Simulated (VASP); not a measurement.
## Au (Gold): molecular dynamics

What do the atoms of Au (Gold) do when heated? The start is a cell from a database of measured crystal structures.

Main program and level: VASP 6.6.1; PBE; plane waves and PAW (Au).

Most raw output is cut from this account.

The database entry behind the starting cell differs from later determinations by our own check (0.1 to 0.3 % short, probably kX units), so it need not match the best structure at ambient conditions.

## 1. Starting point

The structure is cubic, space group Fm-3m (No. 225). Conventional cell: a = 4.070 Å, b = 4.070 Å, c = 4.070 Å, α = 90.00°, β = 90.00°, γ = 90.00°. Nearest to Au lie 12 Au at 2.88 Å.

Structure file:

```xyz
1
Lattice="0.0000 2.0350 2.0350 2.0350 0.0000 2.0350 2.0350 2.0350 0.0000" Properties=species:S:1:pos:R:3 pbc="T T T"
Au    0.0000    0.0000    0.0000
```

## 2. Relax the host

The later steps need the crystal at this functional's own lattice; a raised cutoff keeps the stress reliable while the cell changes.

INCAR

```
SYSTEM = Au
PREC = Accurate
ENCUT = 350
EDIFF = 1E-06
NELM = 120
ISMEAR = 0
SIGMA = 0.1
LREAL = .FALSE.
ALGO = Normal
GGA = PE
NBANDS = 11
LORBIT = 11
LWAVE = .FALSE.
LCHARG = .FALSE.
KPAR = 4
IBRION = 2
NSW = 40
ISIF = 3
EDIFFG = -0.02
POTIM = 0.4
```

POSCAR

```
Au
1.0
    0.0000000000      2.0350000000      2.0350000000
    2.0350000000      0.0000000000      2.0350000000
    2.0350000000      2.0350000000      0.0000000000
Au
1
Direct
    0.0000000000      0.0000000000      0.0000000000
```

KPOINTS

```
Automatic mesh
0
Gamma
8 8 8
0 0 0
```

The projector-augmented-wave data sets are Au (PBE family, release 64).

The run is started by

```sh
> mpirun -np 4 vasp_std
```

Wall time 1.8 s (4 MPI ranks of Intel Xeon 6975P-C (Granite Rapids), shared host); peak memory 0.46 GiB.

This run has no spin polarisation. Its electron count is odd, so without a moment it is a metal by construction. The k-mesh is coarse for a metal. The run keeps the 48 symmetry operations of its start, so it cannot find a distortion of lower symmetry.

Step by step:

| step | energy less that of the first step (eV) | largest force (eV/Å) | pressure (GPa) | volume (Å³) |
| --- | --- | --- | --- | --- |
| 1 | 0.0000 | 0.0000 | 10.89 | 16.85 |
| 2 | -0.0005 | 0.0000 | -7.97 | 19.19 |
| 3 | -0.0342 | 0.0000 | -0.08 | 17.95 |

| conventional cell, symmetrised | before | after | change |
| --- | --- | --- | --- |
| a (Å) | 4.070 | 4.156 | +2.1 % |
| b (Å) | 4.070 | 4.156 | +2.1 % |
| c (Å) | 4.070 | 4.156 | +2.1 % |
| volume (Å³/atom) | 16.85 | 17.95 | +6.5 % |

The relaxed structure:

```xyz
1
Lattice="0.0000 2.0782 2.0782 2.0782 0.0000 2.0782 2.0782 2.0782 0.0000" Properties=species:S:1:pos:R:3 pbc="T T T"
Au    0.0000    0.0000    0.0000
```

Numbers from this step:

```
electronic cycles       : 26
electrons               : 11
free energy (TOTEN)     : -3.182 eV
energy at zero smearing : -3.180 eV
Fermi energy            : 8.537 eV
metallic                : yes
```

The run ended after 3 ionic steps, 0.034 eV below its first step, once forces and stress met EDIFFG = -0.02.

## 3. Relax the host again, on a new basis

The volume changed by more than 5 %, so the plane waves of the start no longer fit; a second relaxation removes that error.

INCAR, as its differences from that of step 2:

```diff
@@ -16,3 +16,3 @@
 IBRION = 2
-NSW = 40
+NSW = 30
 ISIF = 3
```

POSCAR

```
Au
1.0
    0.0000000000      2.0781779246      2.0781779246
    2.0781779246      0.0000000000      2.0781779246
    2.0781779246      2.0781779246      0.0000000000
Au
1
Direct
    0.0000000000      0.0000000000      0.0000000000
```

KPOINTS is that of step 2.

The run is started by

```sh
> mpirun -np 4 vasp_std
```

Run time: 1 s. Hardware: 4 MPI ranks; peak memory 0.43 GiB; 2.4 s of CPU time.

Little changed from the start: no atom moved by 0.005 Å and no cell edge by 0.1 %.

This step gave:

- electronic cycles: 11
- free energy (TOTEN): -3.188 eV
- energy at zero smearing: -3.186 eV

The start already met the threshold, so nothing moved.

## 4. Molecular dynamics

System of this step: Au (Gold). It takes space group Fm-3m (No. 225, cubic). The conventional cell has a = 4.156 Å, b = 4.156 Å, c = 4.156 Å, α = 90.00°, β = 90.00°, γ = 90.00°. Nearest to Au lie 12 Au at 2.94 Å.

Few k-points, a looser threshold and, at fixed cell, a modest cutoff make many steps affordable, at some cost in the accuracy of forces and more in that of pressure. The electronic smearing is set to the highest ionic temperature of the stage, and to no less than 300 K.

INCAR

```
SYSTEM = Au
PREC = Normal
ENCUT = 220
EDIFF = 1E-04
NELM = 120
ISMEAR = -1
SIGMA = 0.2758
LREAL = Auto
ALGO = VeryFast
GGA = PE
LWAVE = .FALSE.
LCHARG = .FALSE.
KPAR = 4
IBRION = 0
NSW = 150
POTIM = 2
TEBEG = 3200
TEEND = 3200
ISYM = 0
ISIF = 2
NELMIN = 4
MAXMIX = 40
NBLOCK = 1
RANDOM_SEED = 326780 0 0
NWRITE = 1
MDALGO = 1
ANDERSEN_PROB = 0
```

POSCAR

```
Au
1.0
    0.0000000000      6.2345337738      6.2345337738
    6.2345337738      0.0000000000      6.2345337738
    6.2345337738      6.2345337738      0.0000000000
Au
27
Direct
    0.0000000000      0.0000000000      0.0000000000
    0.0000000000      0.0000000000      0.3333333333
    0.0000000000      0.0000000000      0.6666666667
    0.0000000000      0.3333333333      0.0000000000
    0.0000000000      0.3333333333      0.3333333333
    0.0000000000      0.3333333333      0.6666666667
    0.0000000000      0.6666666667      0.0000000000
    0.0000000000      0.6666666667      0.3333333333
    0.0000000000      0.6666666667      0.6666666667
    0.3333333333      0.0000000000      0.0000000000
    0.3333333333      0.0000000000      0.3333333333
    0.3333333333      0.0000000000      0.6666666667
    0.3333333333      0.3333333333      0.0000000000
    0.3333333333      0.3333333333      0.3333333333
    0.3333333333      0.3333333333      0.6666666667
    0.3333333333      0.6666666667      0.0000000000
    0.3333333333      0.6666666667      0.3333333333
    0.3333333333      0.6666666667      0.6666666667
    0.6666666667      0.0000000000      0.0000000000
    0.6666666667      0.0000000000      0.3333333333
    0.6666666667      0.0000000000      0.6666666667
    0.6666666667      0.3333333333      0.0000000000
    0.6666666667      0.3333333333      0.3333333333
    0.6666666667      0.3333333333      0.6666666667
    0.6666666667      0.6666666667      0.0000000000
    0.6666666667      0.6666666667      0.3333333333
    0.6666666667      0.6666666667      0.6666666667
```

KPOINTS

```
Automatic mesh
0
Gamma
2 2 2
0 0 0
```

The run is started by

```sh
> mpirun -np 4 vasp_std
```

Elapsed: 12 min, on 4 MPI ranks; peak memory 1.9 GiB; 49 min of CPU time.

The trajectory, sampled:

| time (fs) | T (K) | potential (meV/atom) | conserved (meV/atom) |
| --- | --- | --- | --- |
| 2.0 | 3200 | 0.0 | 0.00 |
| 22.0 | 2872 | 40.8 | 0.02 |
| 42.0 | 1872 | 165.4 | 0.07 |
| 62.0 | 990 | 275.3 | 0.14 |
| 82.0 | 1135 | 257.1 | 0.06 |
| 102.0 | 1585 | 201.0 | 0.05 |
| 122.0 | 1793 | 175.3 | 0.07 |
| 142.0 | 1678 | 189.5 | 0.08 |
| 160.0 | 1316 | 234.6 | 0.12 |
| 180.0 | 1127 | 258.2 | 0.16 |
| 200.0 | 1452 | 217.8 | 0.14 |
| 220.0 | 1905 | 161.3 | 0.16 |
| 240.0 | 2103 | 136.8 | 0.19 |
| 260.0 | 1947 | 156.2 | 0.22 |
| 280.0 | 1617 | 197.3 | 0.27 |
| 300.0 | 1433 | 220.3 | 0.28 |

Mean square displacement at the end: Au 0.14 Å².

Positions (Å) and forces (eV/Å) at 300.0 fs:

```xyz
27
Lattice="0.000 6.235 6.235 6.235 0.000 6.235 6.235 6.235 0.000" Properties=species:S:1:pos:R:3:forces:R:3 pbc="T T T"
Au    6.211    6.218    0.109   -0.054    0.160    0.183
Au    2.259    8.012    5.767    0.216    0.650    2.027
Au    4.197    4.208    0.119   -0.058   -0.757   -0.387
Au    1.932    0.292    1.903    0.399   -0.918    0.238
Au    4.165    8.065    8.431   -0.204    0.913   -1.462
Au    6.126    3.885    2.359    1.087    1.283   -1.069
Au   10.164    6.559    4.364   -0.280   -0.275    1.298
Au    6.383    8.072   10.292   -0.535   -0.167    0.603
Au    8.491   10.146   10.300   -1.682    1.823    1.672
Au    6.158    2.171    8.252    1.435    0.876    0.275
Au    2.240    3.978    1.822   -1.646   -0.363    0.579
Au   10.203    6.166    8.148    1.499   -0.923    1.493
Au    8.208    8.268    4.175   -0.337    1.544   -0.179
Au    4.100    3.965    3.999   -0.560    0.322    0.832
Au    6.228    6.521    4.039    0.160   -1.608   -0.091
Au   10.368    8.460    6.698    1.484   -0.236   -2.565
Au    6.426    4.052    5.696   -0.508    0.352    1.242
Au    8.140    6.513    6.486   -0.893   -0.807   -0.935
Au   11.931   10.853   10.459    3.134   -1.620    1.710
Au    1.993    5.908    4.242    0.175   -0.982   -0.997
Au    4.360    8.452    4.111    0.991   -0.589    0.922
Au    2.349    3.965    6.207   -1.196    1.648    0.281
Au    4.413    6.045    5.962   -0.383    0.033    0.825
Au    6.332    8.623    6.297   -0.425   -0.494   -0.127
Au   10.240   10.778    8.637   -0.921   -0.039   -4.063
Au    6.065    6.163    8.416    1.755    0.388   -2.147
Au    8.652    8.232    8.573   -2.672   -0.242   -0.161
```

This step gave:

```yaml
electronic_cycles: 625
electrons: 297
mean_temperature_over_the_second_half: 1627 K
mean_potential_energy_over_the_second_half: -2.998 eV/atom
drift_of_conserved_energy: 1.128 meV/atom/ps
```

Second half of the stage. Table of pair distribution g(r), Au-Au by r; read off at these points:

| r (Å) | pair distribution g(r), Au-Au |
| --- | --- |
| 0.04 | 0 |
| 0.30 | 0 |
| 0.64 | 0 |
| 0.90 | 0 |
| 1.16 | 0 |
| 1.41 | 0 |
| 1.76 | 0 |
| 2.01 | 0 |
| 2.27 | 0 |
| 2.61 | 1.71 |
| 2.79 | 3.62 |
| 2.87 | 3.15 |
| 3.13 | 1.91 |
| 3.39 | 0.762 |
| 3.73 | 0.446 |
| 3.99 | 0.491 |
| 4.24 | 0.455 |
| 4.59 | 0.779 |
| 4.84 | 1.35 |
| 5.01 | 1.70 |
| 5.10 | 1.69 |
| 5.36 | 1.19 |
| 5.70 | 0.806 |
| 5.96 | 0.99 |

Beyond half the shortest lattice vector, 4.4 Å, g(r) counts periodic images.

From every step, with the plain mean of all displacements taken off; figures from the saved frames alone differ a little. Table of mean square displacement, Au by time:

| time (fs) | mean square displacement, Au (Å²) |
| --- | --- |
| 10 | 0.0039 |
| 20 | 0.0151 |
| 30 | 0.0323 |
| 40 | 0.0533 |
| 50 | 0.0748 |
| 60 | 0.0938 |
| 70 | 0.108 |
| 80 | 0.119 |
| 90 | 0.126 |
| 100 | 0.131 |
| 110 | 0.135 |
| 120 | 0.140 |
| 130 | 0.145 |
| 140 | 0.151 |
| 150 | 0.157 |
| 160 | 0.161 |
| 170 | 0.164 |
| 180 | 0.163 |
| 190 | 0.159 |
| 200 | 0.153 |
| 210 | 0.146 |
| 220 | 0.140 |
| 230 | 0.135 |
| 240 | 0.132 |
| 250 | 0.131 |
| 260 | 0.133 |
| 270 | 0.135 |
| 280 | 0.139 |
| 290 | 0.142 |

## 5. Summary of results

```
stage 1 (nve, 3200 to 3200 K) : mean temperature over the second half 1627 K
```

In words: Over the second half of the last stage the temperature averages 1627 K (started at 3200 K, with no thermostat). The stage lasts 298 fs, and over its second half the mean square displacements average 0.15 Å² for Au. The run is short and the cell small, so averages carry sampling noise and a crystal can overheat past its melting point. The potential energy still drifts in the second half, so the structure has not settled and the averages are not those of equilibrium. Pair distances beyond half the cell's width count periodic images.

[Lines on the potential files, build, host, timing and source positions are cut from VASP's logs without a mark.]

[Logs are printed without paths, hosts, clocks, repeated set-up lines and the standing remarks that a program may print on its own settings, such as how far it seeks lower states.]

[Hosts, paths, dates, database ids (printed as entryN), source tags and the programs' standing remarks are cut or masked in the printed files.]

[Runs that stopped without an error message from VASP are left out.]
